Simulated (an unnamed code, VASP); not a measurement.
# Ta4GaSe8: VASP beside the unnamed code, part 2 of 2

One calculation is typed for both programs; each brings its own data sets and cutoff. How far apart do they land?  Other levels of theory on this material are compared in a session of their own.

VASP 6.6.1 and the unnamed code.

So far. Step 2 (VASP: band structure, LDA): The run ends at a pressure of -2.30 GPa, with forces up to 0.11 eV/Å.

**3. The unnamed code: band structure, LDA**

Level of this step: the unnamed code beside VASP: Kohn-Sham DFT, plane waves, LDA (unnamed code).

The unnamed code runs on its default PAW (the set named soft_2) files.

The same cell, functional (in two slightly different forms), mesh and smearing now go to the unnamed code, which takes its cutoff from its data sets.

input.yaml reads:

```yaml
crystal:
  lattice:
    - [0.0, 5.179, 5.179]
    - [5.179, 0.0, 5.179]
    - [5.179, 5.179, 0.0]
  atoms:
    - { symbol: Ta, position: [0.80741, 0.39753, 0.39753] }
    - { symbol: Ta, position: [0.39753, 0.39753, 0.39753] }
    - { symbol: Ta, position: [0.39753, 0.39753, 0.80741] }
    - { symbol: Ta, position: [0.39753, 0.80741, 0.39753] }
    - { symbol: Se, position: [0.5938, 0.1354, 0.1354] }
    - { symbol: Se, position: [0.1354, 0.1354, 0.1354] }
    - { symbol: Se, position: [0.1354, 0.1354, 0.5938] }
    - { symbol: Se, position: [0.1354, 0.5938, 0.1354] }
    - { symbol: Se, position: [0.0929, 0.6357, 0.6357] }
    - { symbol: Se, position: [0.6357, 0.6357, 0.6357] }
    - { symbol: Se, position: [0.6357, 0.6357, 0.0929] }
    - { symbol: Se, position: [0.6357, 0.0929, 0.6357] }
    - { symbol: Ga, position: [0.0, 0.0, 0.0] }
hamiltonian:
  xc: lda
  pseudopotentials: { kind: paw }
kpoints:
  mp_grid: { grid: [4, 4, 4] }
  band_path:
    path:
      - [0.0, 0.0, 0.0]
      - [0.14286, 0.0, 0.14286]
      - [0.35714, 0.0, 0.35714]
      - [0.5, 0.0, 0.5]
      - [0.5, 0.07143, 0.57143]
      - [0.5, 0.17857, 0.67857]
      - [0.5, 0.25, 0.75]
      - [0.44643, 0.30357, 0.75]
      - [0.41071, 0.33929, 0.75]
      - [0.375, 0.375, 0.75]
      - [0.21429, 0.21429, 0.42857]
      - [0.10714, 0.10714, 0.21429]
      - [0.0, 0.0, 0.0]
      - [0.21429, 0.21429, 0.21429]
      - [0.42857, 0.42857, 0.42857]
      - [0.5, 0.5, 0.5]
      - [0.55357, 0.39286, 0.55357]
      - [0.60714, 0.28571, 0.60714]
      - [0.60714, 0.25, 0.64286]
      - [0.57143, 0.25, 0.67857]
      - [0.51786, 0.25, 0.73214]
      - [0.5, 0.28571, 0.71429]
      - [0.5, 0.35714, 0.64286]
      - [0.5, 0.46429, 0.53571]
      - [0.48214, 0.48214, 0.53571]
      - [0.42857, 0.42857, 0.64286]
      - [0.39286, 0.39286, 0.71429]
      - [0.60714, 0.21429, 0.60714]
      - [0.55357, 0.10714, 0.55357]
      - [0.5, 0.0, 0.5]
    npoints: 1
scf:
  occupations: { method: gaussian, width: 0.03 }
  n_extra_bands: 12
output:
  forces: true
  stress: true
  eigenvalues: true
  write_density: true
  write_potential: true
  elf: true
  volumetric_format: npy
```

The run is started by

```console
$ dft run input.yaml --threads 4 --pin off --max-ram 9216MiB --backend cpu --events-out ev --progress --plain --runs-dir out
```

Numbers of over 12 decimals in the logs are rounded to 6 here.

What it wrote:

```text
scf.n_extra_bands = 12 over 97 filled bands (N_el = 193.0): the run solves 109 bands
Engine: dft, aarch64-unknown-linux-gnu
Pseudopotentials: kind: paw
Pseudopotential: Ta, paw, valence charge 13, recommended cutoff 420 eV (normal), Ta.paw
Pseudopotential: Se, paw, valence charge 16, recommended cutoff 420 eV (normal), Se.paw
Pseudopotential: Ga, paw, valence charge 13, recommended cutoff 420 eV (normal), Ga.paw
Functional definition: SPW92
  exchange = slater_x
  correlation = pw_c
Crystal: 13 atoms, lattice volume = 277.823 Å³
Basis set: ecut = 420 eV, 5521 PW (Γ)
Bands: 109, of which v1, the nominal top of the filled ones, is band 97 counted from 1 (96 counted from 0)
Symmetry: 24 space group operations
Space group: F-43m (ITA 216), of the structure as read, at distance tolerance 6.5e-5 Å
k-points: 8 of 64 (time reversal used)
Non-local potential: Ta, projectors of the file, l = 0: 3, l = 1: 2, l = 2: 2, l = 3: 1
Non-local potential: Se, projectors of the file, l = 0: 2, l = 1: 2, l = 2: 3, l = 3: 1
Non-local potential: Ga, projectors of the file, l = 0: 2, l = 1: 2, l = 2: 3, l = 3: 1
PAW form: soft (Blöchl's): semilocal exchange-correlation on the pseudo side does not see the compensation charge
PAW frozen core: Ta, regenerated for the run's functional, and the local potential with it (the file was generated under x = pbe(κ = 0.804, μ = 0.219515), c = pbe(β = 0.066725))
PAW frozen core: Se, regenerated for the run's functional, and the local potential with it (the file was generated under x = pbe(κ = 0.804, μ = 0.219515), c = pbe(β = 0.066725))
PAW frozen core: Ga, regenerated for the run's functional, and the local potential with it (the file was generated under x = pbe(κ = 0.804, μ = 0.219515), c = pbe(β = 0.066725))
PAW one-centre angular grid: Ta, 590 points (default); XC on 64 Gauss nodes
PAW one-centre angular grid: Se, 590 points (default); XC on 64 Gauss nodes
PAW one-centre angular grid: Ga, 590 points (default); XC on 64 Gauss nodes
Initial density: superposition of atomic densities (neutral atoms: chi_scale 0, normalization atom), corrected by the library's trained network
Initial wavefunctions: pseudopotential atomic-orbital guess
Functional: x = slater, c = lda
SCF iter   1: F=—  HF=-85513.658425 eV  |F-HF|=—  |Δ(HF+E_count)|=         —  Δρ=5.20e-3  dr2=6.27e-2  ethr=1.77e-3  ⟨swp⟩=6.0  Hψ=3577  notcnv=0  defer=2
preconditioner: auto → LDOS  [insulator: Δε(μ)=0.096 eV  Ē_g=9.075 eV  σ=0.030 eV  W_gap=0.55  n_scr=64 (ndim 8)  ℏωp=20.1 eV  f_vac=0.037  D(μ)=12.78/eV (n_scr^D=112)  ε∞_Penn≈5.9  β→1.0]
SCF iter   2: F=—  HF=-85513.650290 eV  |F-HF|=—  |Δ(HF+E_count)|=   8.14e-3  Δρ=1.60e-3  dr2=6.70e-3  ethr=3.25e-5  ⟨swp⟩=2.0  Hψ=1830  notcnv=0  defer=50
SCF iter   3: F=—  HF=-85513.648253 eV  |F-HF|=—  |Δ(HF+E_count)|=   2.04e-3  Δρ=9.56e-4  dr2=5.12e-3  ethr=3.47e-6  ⟨swp⟩=2.0  Hψ=1612  notcnv=0  defer=50
SCF iter   4: F=—  HF=-85513.646787 eV  |F-HF|=—  |Δ(HF+E_count)|=   1.47e-3  Δρ=4.14e-4  dr2=1.12e-3  ethr=2.66e-6  ⟨swp⟩=2.0  Hψ=1140  notcnv=0  defer=50
SCF iter   5: F=—  HF=-85513.646602 eV  |F-HF|=—  |Δ(HF+E_count)|=   1.85e-4  Δρ=2.46e-4  dr2=1.69e-4  ethr=5.82e-7  ⟨swp⟩=2.9  Hψ=1474  notcnv=0  defer=50
SCF iter   6: F=—  HF=-85513.646505 eV  |F-HF|=—  |Δ(HF+E_count)|=   9.69e-5  Δρ=4.87e-5  dr2=8.38e-6  ethr=8.75e-8  ⟨swp⟩=2.0  Hψ=1146  notcnv=0  defer=50
SCF iter   7: F=—  HF=-85513.646320 eV  |F-HF|=—  |Δ(HF+E_count)|=   1.85e-4  Δρ=1.33e-5  dr2=6.86e-7  ethr=4.34e-9  ⟨swp⟩=2.0  Hψ=1146  notcnv=0  defer=50
SCF iter   8: F=-85513.646320 eV  HF=-85513.646320 eV  |F-HF|=9.46e-10  |Δ(HF+E_count)|=   7.52e-9  Δρ=5.19e-6  dr2=4.68e-8  ethr=5.18e-11  ⟨swp⟩=11.2  Hψ=6347  notcnv=0
SCF 1 converged in 8 iterations: F = -85513.646320 eV  dr2 = 4.68e-8
  greatest PAW one-centre occupation: 1.000 electrons in one spin orbital (limit 2), on the Ta atom at site 3 (counted from 0), in its partial waves of l = 0
NSCF: frozen V_eff on 30 k-points
SCF converged after 8 iterations
Free energy (F): -85513.646320 eV
Harris-Foulkes:  -85513.646320 eV  (|F-HF|=9.46e-10)
Internal energy: -85513.640640 eV  (E = F + TS)
E sigma→0 (E₀):  -85513.643480 eV
Entropy (-TS):   -0.005681 eV (-0.437 meV/atom)
Fermi energy:    11.765428 eV
--- Per-component energies (eV) ---
  E_band       = -3546.549468
  E_kinetic    = 2544.649658
  E_local      = -23819.240727  (includes V_loc(G=0)·N_el)
  E_nonlocal   = -4204.200995
  E_hartree    = 11391.491412
  E_xc         = -1769.893809
  E_vxc        = -1669.465379  (∫ρ·V_xc dr)
  E_paw        = -49126.051732  (= ΣΔE_a)
  E_vpaw       = 818.724730  (= ΣTr[D̂ρ^β])
  E_aug_tail   = -0.004332  (compensation charges beyond the density's cutoff)
  E_ewald      = -20550.893103
  E_core_change = 20.502989  (= ΣΔE_core)
  E_smearing   = -0.005681  (= −TS)
  E_closure    = 0.000000  (closes the sum)
  Σ components = -85513.646320   (vs F -85513.646320, Δ=0.00e0)
--- Forces (eV/Å), atoms counted from 1 ---
  atom   1  Ta    -0.00628404     0.00628404     0.00628404
  atom   2  Ta    -0.00628404    -0.00628404    -0.00628404
  atom   3  Ta     0.00628404     0.00628404    -0.00628404
  atom   4  Ta     0.00628404    -0.00628404     0.00628404
  atom   5  Se     0.07250012    -0.07250012    -0.07250012
  atom   6  Se     0.07250012     0.07250012     0.07250012
  atom   7  Se    -0.07250012    -0.07250012     0.07250012
  atom   8  Se    -0.07250012     0.07250012    -0.07250012
  atom   9  Se    -0.01227168     0.01227168     0.01227168
  atom  10  Se    -0.01227168    -0.01227168    -0.01227168
  atom  11  Se     0.01227168     0.01227168    -0.01227168
  atom  12  Se     0.01227168    -0.01227168     0.01227168
  atom  13  Ga     0.00000000    -0.00000000    -0.00000000
  max |Σ_I F_I| component: 6.01e-17 eV/Å
--- Stress (GPa, compression-positive) ---
       -2.685573       0.000000      -0.000000
       -0.000000      -2.685573       0.000000
       -0.000000       0.000000      -2.685573
  P = ⅓ Tr σ = -2.6856 GPa (-26.856 kbar)
--- Band table (eV; the first three rows and the last of 8) ---
  k-point 0: bands = [... 93 lower, 10.4551, 10.5606, 10.5606, 11.8894, 11.8894, 11.8894, 12.0872, 14.0335, ... 8 higher]
  k-point 1: bands = [... 93 lower, 10.2320, 10.8592, 10.8592, 11.9393, 11.9930, 11.9930, 12.3676, 13.8817, ... 8 higher]
  k-point 2: bands = [... 93 lower, 10.0416, 10.9840, 10.9840, 11.8557, 12.0360, 12.0360, 12.4388, 13.8137, ... 8 higher]
  k-point 7: bands = [... 93 lower, 10.5244, 11.0433, 11.2088, 11.7637, 11.9660, 12.1339, 13.4080, 13.7173, ... 8 higher]
```

Run time: 23 s. Hardware: 4 threads of Arm Neoverse V1, shared host; peak memory 1.4 GiB.

**4. Side by side**

Known differences besides the potentials themselves: the two LDA forms differ slightly; the data sets hold 193 valence electrons in the unnamed code (default PAW (the set named soft_2) files) and 105 in VASP; the cutoff is 420 eV in the unnamed code and 350 eV in VASP; VASP's log shows a relativistic correction to its local exchange, the unnamed code's none. Total energies have different zeros and are not compared.

The two programs side by side:

| quantity | unnamed code | VASP | difference |
| --- | --- | --- | --- |
| pressure (GPa) | -2.69 | -2.30 | -0.39 |

Forces on 8 of the 13 atoms, those with the largest forces and the largest differences (eV/Å; atoms numbered as in POSCAR):

| atom | unnamed code x, y, z | VASP x, y, z |
| --- | --- | --- |
| Se5 | 0.073, -0.073, -0.073 | 0.066, -0.066, -0.066 |
| Se6 | 0.073, 0.073, 0.073 | 0.066, 0.066, 0.066 |
| Se7 | -0.073, -0.073, 0.073 | -0.066, -0.066, 0.066 |
| Se8 | -0.073, 0.073, -0.073 | -0.066, 0.066, -0.066 |
| Se9 | -0.012, 0.012, 0.012 | 0.040, -0.040, -0.040 |
| Se10 | -0.012, -0.012, -0.012 | 0.040, 0.040, 0.040 |
| Se11 | 0.012, 0.012, -0.012 | -0.040, -0.040, 0.040 |
| Se12 | 0.012, -0.012, 0.012 | -0.040, 0.040, -0.040 |

The forces differ by 33 meV/Å r.m.s., which is 70.5 % of the r.m.s. force of 0.05 eV/Å (both taken over all components). Levels from 3 eV below to 2 eV above the Fermi level differ by 10 meV r.m.s. and 26 meV at most; each VASP level is matched to the nearest of the unnamed code, which flatters the figure a little.

**5. Further runs**

Further runs change the set-up of one program: the unnamed code's method, potentials or start, or VASP's data sets, cutoff or form of LDA. The table gives the unnamed code less VASP for each quantity, since a change that brings one quantity closer may part another.

| run | r.m.s. force difference (meV/Å) | pressure (GPa) |
| --- | --- | --- |
| as above | 33 | -0.39 |
| cores kept as stored | 30 | -0.34 |

The further unnamed-code run took 26 s on 4 threads of Arm Neoverse V1, shared host.

**6. Results**

* r.m.s. force difference (band structure, LDA): 33 meV/Å

In words: The r.m.s. force difference is 33 meV/Å (band structure, LDA), beyond the 12 meV/Å picked in this series as the mark of a large difference. For band structure, LDA, no further run moves any of the tabulated differences by more than a quarter of its size. 13 further runs of this series are not shown here. How closely two codes agree says nothing of how well the functional describes the real material.

[Lines on the potential files, build, host, timing and source positions are cut from VASP's logs without a mark.]

[Logs are printed without paths, hosts, clocks, repeated set-up lines and the standing remarks that a program may print on its own settings, such as how far it seeks lower states.]

[Hosts, paths, dates, database ids (printed as entryN), source tags and the programs' standing remarks are cut or masked in the printed files.]
